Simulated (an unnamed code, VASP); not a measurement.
**MnTeS: VASP beside the unnamed code**

Wanted: the spread between two codes on one cell, functional and k mesh. The cell is invented: As first built, before any earlier steps moved the atoms: it takes the TiTeS structure with some of its atoms replaced by other elements, volume scaled by an estimate. It may not be a known or stable phase. The cell comes out of the VASP series on this material, whose earlier steps may have relaxed, scaled or displaced it; both programs get it as it stands.

Program: the unnamed code. Level of theory: plane waves, with VASP 6.6.1 beside it; band structure at LDA, DFT+U, band structure at LDA, DFT+U, spin-orbit coupling and band structure at r2SCAN, DFT+U. Results are calculated unless marked as measured.

## Step 1: Set-up

Symmetry: P3m1, No. 156, trigonal system. The conventional cell has a = 3.698 Å, b = 3.698 Å, c = 5.347 Å, α = 90.00°, β = 90.00°, γ = 120.00°. Nearest to Te lie 3 Mn at 2.80 Å. Nearest to Mn lie 3 S at 2.43 Å and 3 Te at 2.80 Å. Nearest to S lie 3 Mn at 2.43 Å. As first built, before any earlier steps moved the atoms: sites of the TiTeS structure (space group 156) filled with other elements, volume scaled by an estimate. Farther neighbours and most contacts between anions are not listed.

Coordinates:

```cif
data_structure
_symmetry_space_group_name_H-M 'P 1'
_symmetry_Int_Tables_number 1
_cell_length_a 3.6977
_cell_length_b 3.6977
_cell_length_c 5.3472
_cell_angle_alpha 90.000
_cell_angle_beta 90.000
_cell_angle_gamma 120.000
_cell_volume 63.32
loop_
_atom_site_label
_atom_site_type_symbol
_atom_site_fract_x
_atom_site_fract_y
_atom_site_fract_z
_atom_site_occupancy
Te1 Te 0.00000 0.00000 0.70137 1
Mn2 Mn 0.33333 0.66667 0.04003 1
S3 S 0.66667 0.33333 0.25860 1
```

## Step 2: VASP: band structure, LDA, DFT+U

Levels along a path test the potential and the projectors away from the mesh points.

Lines of VASP's logs that name or quote its potential files are left out.

The input, INCAR:

```
SYSTEM = MnTeS
PREC = Accurate
ENCUT = 400
EDIFF = 1E-06
NELM = 100
ISMEAR = 0
SIGMA = 0.05
LREAL = .FALSE.
ALGO = Normal
GGA = CA
ISPIN = 2
MAGMOM = -0.381 4.268 -0.19
LDAU = .TRUE.
LDAUTYPE = 2
LDAUL = -1 2 -1
LDAUU = 0 6.2 0
LDAUJ = 0 0 0
LDAUPRINT = 1
LASPH = .TRUE.
LMAXMIX = 4
LORBIT = 11
LWAVE = .FALSE.
LCHARG = .FALSE.
```

The input, POSCAR:

```
MnTeS
1.0
    3.6976677078      0.0000000101      0.0000000000
   -1.8488333341      3.2022737419      0.0000000000
    0.0000000000      0.0000000000      5.3471996213
Te Mn S
1 1 1
Direct
    0.0000000000      0.0000000000      0.7013717604
    0.3333333300      0.6666666700      0.0400267310
    0.6666666700      0.3333333300      0.2586005086
```

The input, KPOINTS:

```
Automatic mesh
0
Gamma
6 6 4
0 0 0
```

The input, KPOINTS_OPT:

```
Line mode
16
Line-mode
Reciprocal
  0.00000000   0.00000000   0.00000000 GAMMA
  0.50000000   0.00000000   0.00000000 M

  0.50000000   0.00000000   0.00000000 M
  0.33333333   0.33333333   0.00000000 K

  0.33333333   0.33333333   0.00000000 K
  0.00000000   0.00000000   0.00000000 GAMMA

  0.00000000   0.00000000   0.00000000 GAMMA
  0.00000000   0.00000000   0.50000000 A

  0.00000000   0.00000000   0.50000000 A
  0.50000000   0.00000000   0.50000000 L

  0.50000000   0.00000000   0.50000000 L
  0.33333333   0.33333333   0.50000000 H

  0.33333333   0.33333333   0.50000000 H
  0.00000000   0.00000000   0.50000000 A

  0.50000000   0.00000000   0.50000000 L
  0.50000000   0.00000000   0.00000000 M

  0.33333333   0.33333333   0.00000000 K
  0.33333333   0.33333333   0.50000000 H
```

PAW data sets: Te, Mn_pv and S (LDA family, release 64).

On the command line:

```sh
mpirun -np 1 vasp_std
```

Numbers of over 12 decimals in the logs are rounded to 6 here.

The program printed:

```text
[banner, memory and clock lines left out]
running    1 mpi-ranks, on    1 nodes
 distrk:  each k-point on    1 cores,    1 groups
 distr:  one band on    1 cores,    1 groups

 POSCAR found type information on POSCAR TeMnS
 POSCAR found :  3 types and       3 ions
 LDA part: xc-table for (Slater(with rela. corr.)+CA(PZ))
 , standard interpolation
 POSCAR, INCAR and KPOINTS ok, starting setup
 FFT: planning ... GRIDC
 FFT: planning ... GRID_SOFT
 FFT: planning ... GRID
 WAVECAR not read
 entering main loop
       N       E                     dE             d eps       ncg     rms          rms(c)
DAV:   1     0.144842018730E+03    0.14484E+03   -0.11835E+04  1960   0.110E+03
DAV:   2    -0.601669101571E+01   -0.15086E+03   -0.14715E+03  1838   0.280E+02
DAV:   3    -0.155520570724E+02   -0.95354E+01   -0.91823E+01  1966   0.720E+01
DAV:   4    -0.157548131217E+02   -0.20276E+00   -0.20227E+00  1980   0.108E+01
DAV:   5    -0.157586247599E+02   -0.38116E-02   -0.38112E-02  2044   0.162E+00    0.147E+01
DAV:   6    -0.168321533716E+02   -0.10735E+01   -0.49469E+01  1886   0.654E+01    0.219E+01
DAV:   7    -0.156829064641E+02    0.11492E+01   -0.10299E+01  1928   0.329E+01    0.819E+00
DAV:   8    -0.158657589169E+02   -0.18285E+00   -0.12597E+00  2246   0.858E+00    0.508E+00
DAV:   9    -0.158068789816E+02    0.58880E-01   -0.42005E-01  2368   0.599E+00    0.255E+00
DAV:  10    -0.158690058146E+02   -0.62127E-01   -0.90926E-02  2128   0.326E+00    0.116E+00
DAV:  11    -0.158751303635E+02   -0.61245E-02   -0.26405E-02  2296   0.112E+00    0.461E-01
DAV:  12    -0.158754728633E+02   -0.34250E-03   -0.24925E-03  2018   0.433E-01    0.171E-01
DAV:  13    -0.158754792780E+02   -0.64147E-05   -0.29622E-04  2056   0.152E-01    0.815E-02
DAV:  14    -0.158754965549E+02   -0.17277E-04   -0.63625E-05  2122   0.712E-02    0.269E-02
DAV:  15    -0.158754960865E+02    0.46843E-06   -0.62064E-06  1920   0.243E-02
   1 F= -.15875496E+02 E0= -.15874852E+02  d E =-.128865E-02  mag=     3.5604
 Start KPOINTS_OPT (optional k-point list driver)
k-point batch [1-24\144]
       N       E                     dE             ncg
DAV:   1    -0.164009252625E+04   -0.13331E+05     1984
DAV:   2    -0.504996634821E+04   -0.34099E+04     1914
DAV:   3    -0.524951419818E+04   -0.19955E+03     1980
DAV:   4    -0.525376020068E+04   -0.42460E+01     2042
DAV:   5    -0.525384490790E+04   -0.84707E-01     2024
DAV:   6    -0.525384769426E+04   -0.27864E-02     2256
DAV:   7    -0.525384776945E+04   -0.75196E-04     2038
DAV:   8    -0.525384777342E+04   -0.39678E-05     1576
DAV:   9    -0.525384777363E+04   -0.20951E-06     1102
[...]
k-point batch [121-144\144]
       N       E                     dE             ncg
DAV:   1    -0.186764644949E+04   -0.20317E+05     1992
DAV:   2    -0.513680715689E+04   -0.32692E+04     1856
DAV:   3    -0.531945413121E+04   -0.18265E+03     1910
DAV:   4    -0.532289145276E+04   -0.34373E+01     2016
DAV:   5    -0.532296255887E+04   -0.71106E-01     2038
DAV:   6    -0.532296470097E+04   -0.21421E-02     2190
DAV:   7    -0.532296476317E+04   -0.62209E-04     2024
DAV:   8    -0.532296476644E+04   -0.32705E-05     1492
DAV:   9    -0.532296476660E+04   -0.15718E-06     1100
```

Parts of OUTCAR (step 2):

```text
ion  position               nearest neighbor table
   1  0.000  0.000  0.701-   2 2.80   2 2.80   2 2.80   3 3.19   3 3.19   3 3.19
   2  0.333  0.667  0.040-   3 2.43   3 2.43   3 2.43   1 2.80   1 2.80   1 2.80
   3  0.667  0.333  0.259-   2 2.43   2 2.43   2 2.43   1 3.19   1 3.19   1 3.19

  LATTYP: Found a hexagonal cell.
 ALAT       =     3.6976677078
 C/A-ratio  =     1.4461006353

 Subroutine GETGRP returns: Found  6 space group operations
 (whereof  6 operations were pure point group operations)

The static configuration has the point symmetry C_3v.

 Found     24 irreducible k-points:

   k-points           NKPTS =     24   k-points in BZ     NKDIM =     24   number of bands    NBANDS=     18

   dimension x,y,z NGX =    24 NGY =   24 NGZ =   36
   dimension x,y,z NGXF=    48 NGYF=   48 NGZF=   72

   ENCUT  =  400.0 eV  29.40 Ry    5.42 a.u.   6.03  6.03  8.72*2*pi/ulx,y,z

   NELECT =      25.0000    total number of electrons

 k-points in reciprocal lattice and weights: Automatic mesh
   0.00000000  0.00000000  0.00000000       0.007
   0.16666667  0.00000000  0.00000000       0.042
   0.33333333  0.00000000  0.00000000       0.042
   0.50000000  0.00000000  0.00000000       0.021
   0.16666667  0.16666667  0.00000000       0.042
   0.33333333  0.16666667  0.00000000       0.083
   0.33333333  0.33333333  0.00000000       0.014
   0.00000000  0.00000000  0.25000000       0.014
   0.16666667  0.00000000  0.25000000       0.042
[...]
0.33333333  0.16666667  0.50000000       0.083
   0.33333333  0.33333333  0.50000000       0.014

atom =   2  type =  2  l = 2

 onsite density matrix

spin component  1

  0.9220 -0.0000 -0.0000  0.0188  0.0000
 -0.0000  0.9029 -0.0000  0.0000  0.0188
 -0.0000 -0.0000  0.9305 -0.0000 -0.0000
  0.0188  0.0000 -0.0000  0.9029  0.0000
  0.0000  0.0188 -0.0000  0.0000  0.9220

spin component  2

  0.0672  0.0000 -0.0000 -0.0542  0.0000
  0.0000  0.1006  0.0000  0.0000 -0.0542
 -0.0000  0.0000  0.0287  0.0000 -0.0000
 -0.0542  0.0000  0.0000  0.1006 -0.0000
  0.0000 -0.0542 -0.0000 -0.0000  0.0672

 occupancies and eigenvectors

  o =  0.0273  v =  0.0000  0.0000  0.0000  0.0000  0.0000 -0.3486  0.5353  0.0000 -0.2573  0.7251      0.0000  0.0000  0.0000  0.0000  0.0000  0.0000  0.0000  0.0000  0.0000  0.0000
  o =  0.0273  v =  0.0000  0.0000  0.0000  0.0000  0.0000  0.7251  0.2573  0.0000  0.5353  0.3486      0.0000  0.0000  0.0000  0.0000  0.0000  0.0000  0.0000  0.0000  0.0000  0.0000
  o =  0.0287  v =  0.0000  0.0000  0.0000  0.0000  0.0000  0.0000  0.0000 -1.0000  0.0000  0.0000      0.0000  0.0000  0.0000  0.0000  0.0000  0.0000  0.0000  0.0000  0.0000  0.0000
  o =  0.1406  v =  0.0000  0.0000  0.0000  0.0000  0.0000  0.2573  0.7251  0.0000 -0.3486 -0.5353      0.0000  0.0000  0.0000  0.0000  0.0000  0.0000  0.0000  0.0000  0.0000  0.0000
  o =  0.1406  v =  0.0000  0.0000  0.0000  0.0000  0.0000 -0.5353  0.3486  0.0000  0.7251 -0.2573      0.0000  0.0000  0.0000  0.0000  0.0000  0.0000  0.0000  0.0000  0.0000  0.0000
  o =  0.8914  v = -0.2261 -0.7688  0.0000  0.3695  0.4704  0.0000  0.0000  0.0000  0.0000  0.0000      0.0000  0.0000  0.0000  0.0000  0.0000  0.0000  0.0000  0.0000  0.0000  0.0000
  o =  0.8914  v = -0.4704  0.3695 -0.0000  0.7688 -0.2261  0.0000  0.0000  0.0000  0.0000  0.0000      0.0000  0.0000  0.0000  0.0000  0.0000  0.0000  0.0000  0.0000  0.0000  0.0000
  o =  0.9305  v = -0.0000 -0.0000 -1.0000 -0.0000 -0.0000  0.0000  0.0000  0.0000  0.0000  0.0000      0.0000  0.0000  0.0000  0.0000  0.0000  0.0000  0.0000  0.0000  0.0000  0.0000
  o =  0.9335  v =  0.3696 -0.4704  0.0000  0.2261 -0.7688  0.0000  0.0000  0.0000  0.0000  0.0000      0.0000  0.0000  0.0000  0.0000  0.0000  0.0000  0.0000  0.0000  0.0000  0.0000
  o =  0.9335  v =  0.7688  0.2261 -0.0001  0.4704  0.3696  0.0000  0.0000  0.0000  0.0000  0.0000      0.0000  0.0000  0.0000  0.0000  0.0000  0.0000  0.0000  0.0000  0.0000  0.0000

 average (electrostatic) potential at core
       1 -88.6278       2 -68.8978       3 -85.1174

 E-fermi :   6.4845

 spin component 1
 k-point     1 :       0.0000    0.0000    0.0000
  band No.  band energies     occupation
    ...
      9       1.4259      1.00000
     10       1.4259      1.00000
     11       2.3715      1.00000
     12       6.3323      0.99999
     13       6.3323      0.99999
     14       7.8296      0.00000
     15       7.8296      0.00000
     16       8.0516      0.00000
     17      10.4774      0.00000
     18      12.6538      0.00000

 k-point     2 :       0.1667    0.0000    0.0000
  band No.  band energies     occupation
    ...
     10       1.4424      1.00000
     11       2.4387      1.00000
     12       4.7399      1.00000
     13       5.6951      1.00000
     14       6.3966      0.99357
     15       7.9658      0.00000
     16       8.0554      0.00000
     17      11.5311      0.00000
     18      12.8859      0.00000

 k-point     3 :       0.3333    0.0000    0.0000
  band No.  band energies     occupation
    ...
     10       1.5555      1.00000
     11       2.6278      1.00000
     12       3.1366      1.00000
     13       4.5285      1.00000
     14       4.7417      1.00000
     15       6.9342      0.00000
     16       7.9470      0.00000
     17      11.1193      0.00000
     18      12.5487      0.00000

 k-point     4 :       0.5000    0.0000    0.0000
  band No.  band energies     occupation
    ...
     11       2.8536      1.00000
     12       3.2192      1.00000
     13       3.6005      1.00000
     14       4.3062      1.00000
     15       5.8756      1.00000
     16       7.8924      0.00000
     17      10.7969      0.00000
     18      12.0391      0.00000

 k-point     5 :       0.1667    0.1667    0.0000
  band No.  band energies     occupation
    ...
     10       1.5879      1.00000
     11       2.6356      1.00000
     12       3.6107      1.00000
     13       3.8803      1.00000
     14       6.2114      1.00000
     15       6.8983      0.00000
     16       7.5371      0.00000
     17      12.0202      0.00000
     18      12.7912      0.00000

 k-point     6 :       0.3333    0.1667    0.0000
  band No.  band energies     occupation
    ...
     11       2.4380      1.00000
     12       3.4133      1.00000
     13       3.5984      1.00000
     14       4.8304      1.00000
     15       6.0435      1.00000
     16       6.6664      0.00000
     17      10.8789      0.00000
     18      12.2914      0.00000

  Total        0.0104020      0.0104020     -0.0201113      0.0000000      0.0000000      0.0000000
  in kB        0.2632173      0.2632173     -0.5089062      0.0000000      0.0000000      0.0000000
  external PRESSURE =       0.0058428 kB  Pullay stress =       0.0000000 kB

  energy-cutoff  :      400.00
  volume of cell :       63.32
      direct lattice vectors                 reciprocal lattice vectors
     3.697667708  0.000000010  0.000000000     0.270440742  0.156139012  0.000000000
    -1.848833334  3.202273742  0.000000000    -0.000000001  0.312278112  0.000000000
     0.000000000  0.000000000  5.347199621     0.000000000  0.000000000  0.187013777

 POSITION                                       TOTAL-FORCE (eV/Angst)
 -----------------------------------------------------------------------------------
      0.00000      0.00000      3.75037        -0.000000      0.000000     -0.007441
      0.00000      2.13485      0.21403        -0.000000      0.000000      0.005437
      1.84883      1.06742      1.38279         0.000000     -0.000000      0.002004
 -----------------------------------------------------------------------------------
    total drift:                                0.000005     -0.000004     -0.000153

  FREE ENERGIE OF THE ION-ELECTRON SYSTEM (eV)
  ---------------------------------------------------
  free  energy   TOTEN  =       -15.8754960865 eV

  energy  without entropy=      -15.8742074316  energy(sigma->0) =      -15.87485176

 total charge
# of ion       s       p       d       tot
------------------------------------------
    1        1.425   1.870   0.044   3.339
    2        0.287   6.251   4.924  11.462
    3        1.355   2.335   0.000   3.690
--------------------------------------------------
tot          3.067  10.456   4.969  18.492

 magnetization (x)
# of ion       s       p       d       tot
------------------------------------------
    1       -0.004  -0.377  -0.001  -0.381
    2        0.033   0.027   4.207   4.267
    3       -0.001  -0.189   0.000  -0.190
--------------------------------------------------
tot          0.028  -0.538   4.207   3.696

[... 6 further parts left out ...]
```

The run ends at a pressure of 0.00 GPa, with forces up to 0.0074 eV/Å.

[end of part 1 of 3]

[Lines on the potential files, build, host, timing and source positions are cut from VASP's logs without a mark.]

[Logs are printed without paths, hosts, clocks, repeated set-up lines and the standing remarks that a program may print on its own settings, such as how far it seeks lower states.]

[Hosts, paths, dates, database ids (printed as entryN), source tags and the programs' standing remarks are cut or masked in the printed files.]
